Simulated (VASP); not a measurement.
# RuRh (P1) in VASP: single point with r2SCAN

Aim: the single point of RuRh with r2SCAN.

Everything below comes from runs of VASP 6.6.1. Logs are shortened: lines on timing, memory, paths and dates and some standing lists are left out, and cuts for length are marked.

## (1) The cell of the first run

The typed cell holds 2 atoms: a = 2.739 Å, b = 2.705 Å, c = 4.235 Å, α = 87.74°, β = 89.66°, γ = 120.02°.

## (2) Single point, r2SCAN

File POSCAR:

```
RuRh
1.0
    2.7388400000      0.0093200000      0.0079900000
   -1.3613500000      2.3366600000      0.0531600000
    0.0126700000      0.1047000000      4.2338400000
Ru Rh
1 1
Direct
    0.0206300000      0.0981600000      0.4731800000
    0.6118200000      0.3383500000      0.0202800000
```

File INCAR.step1:

```
ALGO     = Normal         # electronic algorithm
EDIFF    = 1E-4           # SCF threshold, eV
ENCUT    = 520            # plane-wave cutoff, eV
GGA      = PE             # functional
ISMEAR   = -1             # smearing method
LASPH    = T              # aspherical terms in the spheres
LCHARG   = F              # write CHGCAR
LREAL    = F              # projectors in reciprocal space
LWAVE    = T              # write WAVECAR
NBANDS   = 22             # bands
NELM     = 100            # most SCF steps
PREC     = Accurate       # precision mode
SIGMA    = 0.1            # smearing width, eV
```

File INCAR.step2:

```
ALGO     = Normal         # electronic algorithm
EDIFF    = 1E-7           # SCF threshold, eV
ENCUT    = 520            # plane-wave cutoff, eV
ISIF     = 2              # what is computed and relaxed
ISMEAR   = -1             # smearing method
ISTART   = 1            
LASPH    = T              # aspherical terms in the spheres
LCHARG   = F              # write CHGCAR
LMIXTAU  = T            
LREAL    = F              # projectors in reciprocal space
LWAVE    = F              # write WAVECAR
METAGGA  = R2SCAN         # meta-GGA
NBANDS   = 22             # bands
NELM     = 100            # most SCF steps
PREC     = Accurate       # precision mode
SIGMA    = 0.1            # smearing width, eV
```

File KPOINTS:

```
k-points
0
Gamma
  6 6 4
```

Potentials or basis: VASP PAW PBE potentials, release 64 (Ru_pv, Rh_pv).

Launch:

```
$ cat potpaw_PBE.64/Ru_pv/POTCAR potpaw_PBE.64/Rh_pv/POTCAR > POTCAR
$ cp INCAR.step1 INCAR
$ mpirun -np 1 vasp_std > vasp.out
$ cp INCAR.step2 INCAR
$ mpirun -np 1 vasp_std > vasp.out
```

OUTCAR:

```text
EDIFF = 1E-7
   ENCUT = 520
   ISIF = 2
   ISMEAR = -1
   ISTART = 1
   LASPH = T
   LREAL = F
   METAGGA = R2SCAN
   NELM = 100
   PREC = Accurate

 ion  position               nearest neighbor table
   1  0.021  0.098  0.473-   2 2.35   2 2.45   2 2.68   2 2.74   2 2.80   2 2.85
   2  0.612  0.338  0.020-   1 2.35   1 2.45   1 2.68   1 2.74   1 2.80   1 2.85

  LATTYP: Found a triclinic cell.
 ALAT       =     2.7211835996
 B/A-ratio  =     1.0064986105
 C/A-ratio  =     1.5563644198
 COS(alpha) =     0.0059920812
 COS(beta)  =     0.0452922332
 COS(gamma) =     0.5092040134

  Lattice vectors:

 A1 = (  -1.3774900000,  -2.3459800000,  -0.0611500000)
 A2 = (  -2.7388400000,  -0.0093200000,  -0.0079900000)
 A3 = (  -0.0126700000,  -0.1047000000,  -4.2338400000)

Analysis of symmetry for initial positions (statically):
=====================================================================
 Subroutine PRICEL returns:
 Original cell was already a primitive cell.

 Routine SETGRP: Setting up the symmetry group for a
 triclinic supercell.

 Subroutine GETGRP returns: Found  1 space group operations
 (whereof  1 operations were pure point group operations)
 out of a pool of  2 trial point group operations.

The static configuration has the point symmetry C_1 .

Analysis of symmetry for dynamics (positions and initial velocities):
=====================================================================
 Subroutine PRICEL returns:
 Original cell was already a primitive cell.

 Routine SETGRP: Setting up the symmetry group for a
 triclinic supercell.

 Subroutine GETGRP returns: Found  1 space group operations
 (whereof  1 operations were pure point group operations)
 out of a pool of  2 trial point group operations.

The dynamic configuration has the point symmetry C_1 .

 Subroutine INISYM returns: Found  1 space group operations
 (whereof  1 operations are pure point group operations),
 and found     1 'primitive' translations

----------------------------------------------------------------------------------------

                                     Primitive cell

  volume of cell :      27.1326

  direct lattice vectors                    reciprocal lattice vectors
     2.738840000  0.009320000  0.007990000     0.364413629  0.212453571 -0.006344361
    -1.361350000  2.336660000  0.053160000    -0.001423486  0.427372292 -0.010564368
     0.012670000  0.104700000  4.233840000    -0.000669839 -0.005767014  0.236336823

  length of vectors
[... 79 lines left out ...]
   LASPH  =      T    aspherical Exc in radial PAW
   ENCUT  =  520.0 eV  38.22 Ry    6.18 a.u.   5.09  5.03  7.87*2*pi/ulx,y,z
   NELM   =    100;   NELMIN=  2; NELMDL=  0     # of ELM steps
   EDIFF  = 0.1E-06   stopping-criterion for ELM
   LREAL  =      F    real-space projection
   EDIFFG = 0.1E-05   stopping-criterion for IOM
   NSW    =      0    number of steps for IOM
   IBRION =     -1    ionic relax: 0-MD 1-quasi-New 2-CG
   NFREE  =      0    steps in history (QN), initial steepest desc. (CG)
   ISIF   =      2    stress and relaxation
   ISYM   =      2    0-nonsym 1-usesym 2-fastsym
   POTIM  = 0.5000    time-step for ionic-motion
   TEBEG  =    0.0;   TEEND  =   0.0 temperature during run
   PSTRESS=    0.0 pullay stress
   NELECT =      29.0000    total number of electrons
   NUPDOWN=      -1.0000    fix difference up-down
   EMIN   =  10.00;   EMAX   =-10.00  energy-range for DOS
   EFERMI =   0.00;   METHOD = LEGACY
   ISMEAR =    -1;   SIGMA  =   0.10  broadening in eV -4-tet -1-fermi 0-gaus
   EFERMI_NEDOS =   21; number of points for ismear=-14 and -15
   IALGO  =     38    algorithm
   IMIX   =      4    mixing-type and parameters
     AMIX     =   0.40;   BMIX     =  1.00
     AMIX_MAG =   1.60;   BMIX_MAG =  1.00
  volume/ion in A,a.u.               =      13.57        91.55
  Fermi-wavevector in a.u.,A,eV,Ry     =   1.673827  3.163074 38.119390  2.801696
  Thomas-Fermi vector in A             =   2.758730
   LORBIT       =      0    0 simple, 1 ext, 2 COOP (PROOUT), +10 PAW based schemes
   METAGGA = R2SCAN    functional components
   LHFCALC =     F    Hartree Fock is set to
   AEXX    =    0.0000 exact exchange contribution
   IVDW    =     0    specifies the selected vdW correction
   LEPSILON=     F    determine dielectric tensor
   LRPA    =     F    only Hartree local field effects (RPA)
 non-spin polarized calculation
  energy-cutoff  :      520.00
  volume of cell :       27.13
 maximum number of plane-waves:       743
   NGX = 11   NGY =  9   NGZ = 15

 number of electron      29.0000000 magnetization

 Free energy of the ion-electron system (eV)
  ---------------------------------------------------
  ext. energy  EPLUGINS =         0.00000000
  ---------------------------------------------------
  free energy    TOTEN  =       -48.95766938 eV

  energy without entropy =      -48.87255290  energy(sigma->0) =      -48.91511114

 E-fermi :  12.6095     XC(G=0): -15.3252

 val. band max:       12.6061842676   @ k =  -0.3333   0.3333   0.5000
 cond. band min:      12.6230868367   @ k =   0.3333   0.5000  -0.0000
 fundamental gap:      0.0169025691
 Fermi energy:        12.6095439302

 k-point     1 :       0.0000    0.0000    0.0000
  band No.  band energies     occupation
      1     -36.1446      2.00000
      2     -35.6240      2.00000
      3     -35.4784      2.00000
      4     -31.9851      2.00000
      5     -31.6521      2.00000
      6     -31.5451      2.00000
[... 589 lines left out ...]
     21      24.6600      0.00000
     22      27.1826      0.00000

 [... further k-points ...]

------------------------ aborting loop because EDIFF is reached ----------------------------------------

  FORCE on cell =-STRESS in cart. coord.  units (eV):
  Direction    XX          YY          ZZ          XY          YZ          ZX
  --------------------------------------------------------------------------------------
  -------------------------------------------------------------------------------------
  Total        1.5782135      0.7737397      5.0474261      0.2169059     -1.7557302     -0.9737929
  in kB       93.1934463     45.6892993    298.0503272     12.8082835   -103.6758021    -57.5024346
  external PRESSURE =     145.6443576 kB  Pullay stress =       0.0000000 kB

 VOLUME and BASIS-vectors are now :
 -----------------------------------------------------------------------------
  energy-cutoff  :      520.00
  volume of cell :       27.13
      direct lattice vectors                 reciprocal lattice vectors
     2.738840000  0.009320000  0.007990000     0.364413629  0.212453571 -0.006344361
    -1.361350000  2.336660000  0.053160000    -0.001423486  0.427372292 -0.010564368
     0.012670000  0.104700000  4.233840000    -0.000669839 -0.005767014  0.236336823

 POSITION                                       TOTAL-FORCE (eV/Angst)
 -----------------------------------------------------------------------------------
     -0.07113      0.27910      2.00875        -0.494987     -1.491595      3.426481
      1.21532      0.79843      0.10874         0.494987      1.491595     -3.426481
 -----------------------------------------------------------------------------------
    total drift:                               -0.000135     -0.000040      0.000175

  FREE ENERGIE OF THE ION-ELECTRON SYSTEM (eV)
  ---------------------------------------------------
  free  energy   TOTEN  =       -48.9576693791 eV

  energy  without entropy=      -48.8725528952  energy(sigma->0) =      -48.91511114
```

OSZICAR.step1:

```text
N       E                     dE             d eps       ncg     rms          rms(c)
DAV:   1     0.312788073538E+03    0.31279E+03   -0.17796E+04  3344   0.148E+03
DAV:   2    -0.103022882475E+02   -0.32309E+03   -0.31236E+03  3500   0.458E+02
DAV:   3    -0.169046025153E+02   -0.66023E+01   -0.65674E+01  3998   0.740E+01
DAV:   4    -0.169493768921E+02   -0.44774E-01   -0.44702E-01  3912   0.609E+00
DAV:   5    -0.169499570818E+02   -0.58019E-03   -0.57924E-03  3682   0.696E-01    0.179E+01
DAV:   6    -0.159474083729E+02    0.10025E+01   -0.21860E+00  3662   0.148E+01    0.614E+00
DAV:   7    -0.159064777149E+02    0.40931E-01   -0.36176E-01  3848   0.477E+00    0.277E+00
DAV:   8    -0.158793226228E+02    0.27155E-01   -0.19768E-01  3836   0.335E+00    0.165E+00
DAV:   9    -0.158723901509E+02    0.69325E-02   -0.17515E-02  3764   0.125E+00    0.167E-01
DAV:  10    -0.158722539989E+02    0.13615E-03   -0.35090E-04  3818   0.184E-01    0.484E-02
DAV:  11    -0.158722725640E+02   -0.18565E-04   -0.29335E-05  1936   0.503E-02
   1 F= -.15872273E+02 E0= -.15827845E+02  d E =-.888546E-01
```

It took 92 s on 1 thread of Intel Xeon Platinum 8488C (Sapphire Rapids), shared host; peak memory 0.17 GiB.

What came out:

- Free energy: -48.9577 eV
- Pressure: 14.6 GPa
- Largest force: 3.770 eV/Å

Forces on the atoms (eV/Å):
```
Ru  -0.495 -1.492  3.426
Rh   0.495  1.492 -3.426
```

Stress tensor (GPa, compression positive):
```
  9.32   1.28  -5.75
  1.28   4.57 -10.37
 -5.75 -10.37  29.81
```

Caveat: the k points lie up to 0.45 Å⁻¹ apart; the PAW data sets were made with another functional, which shifts forces and pressure a little.
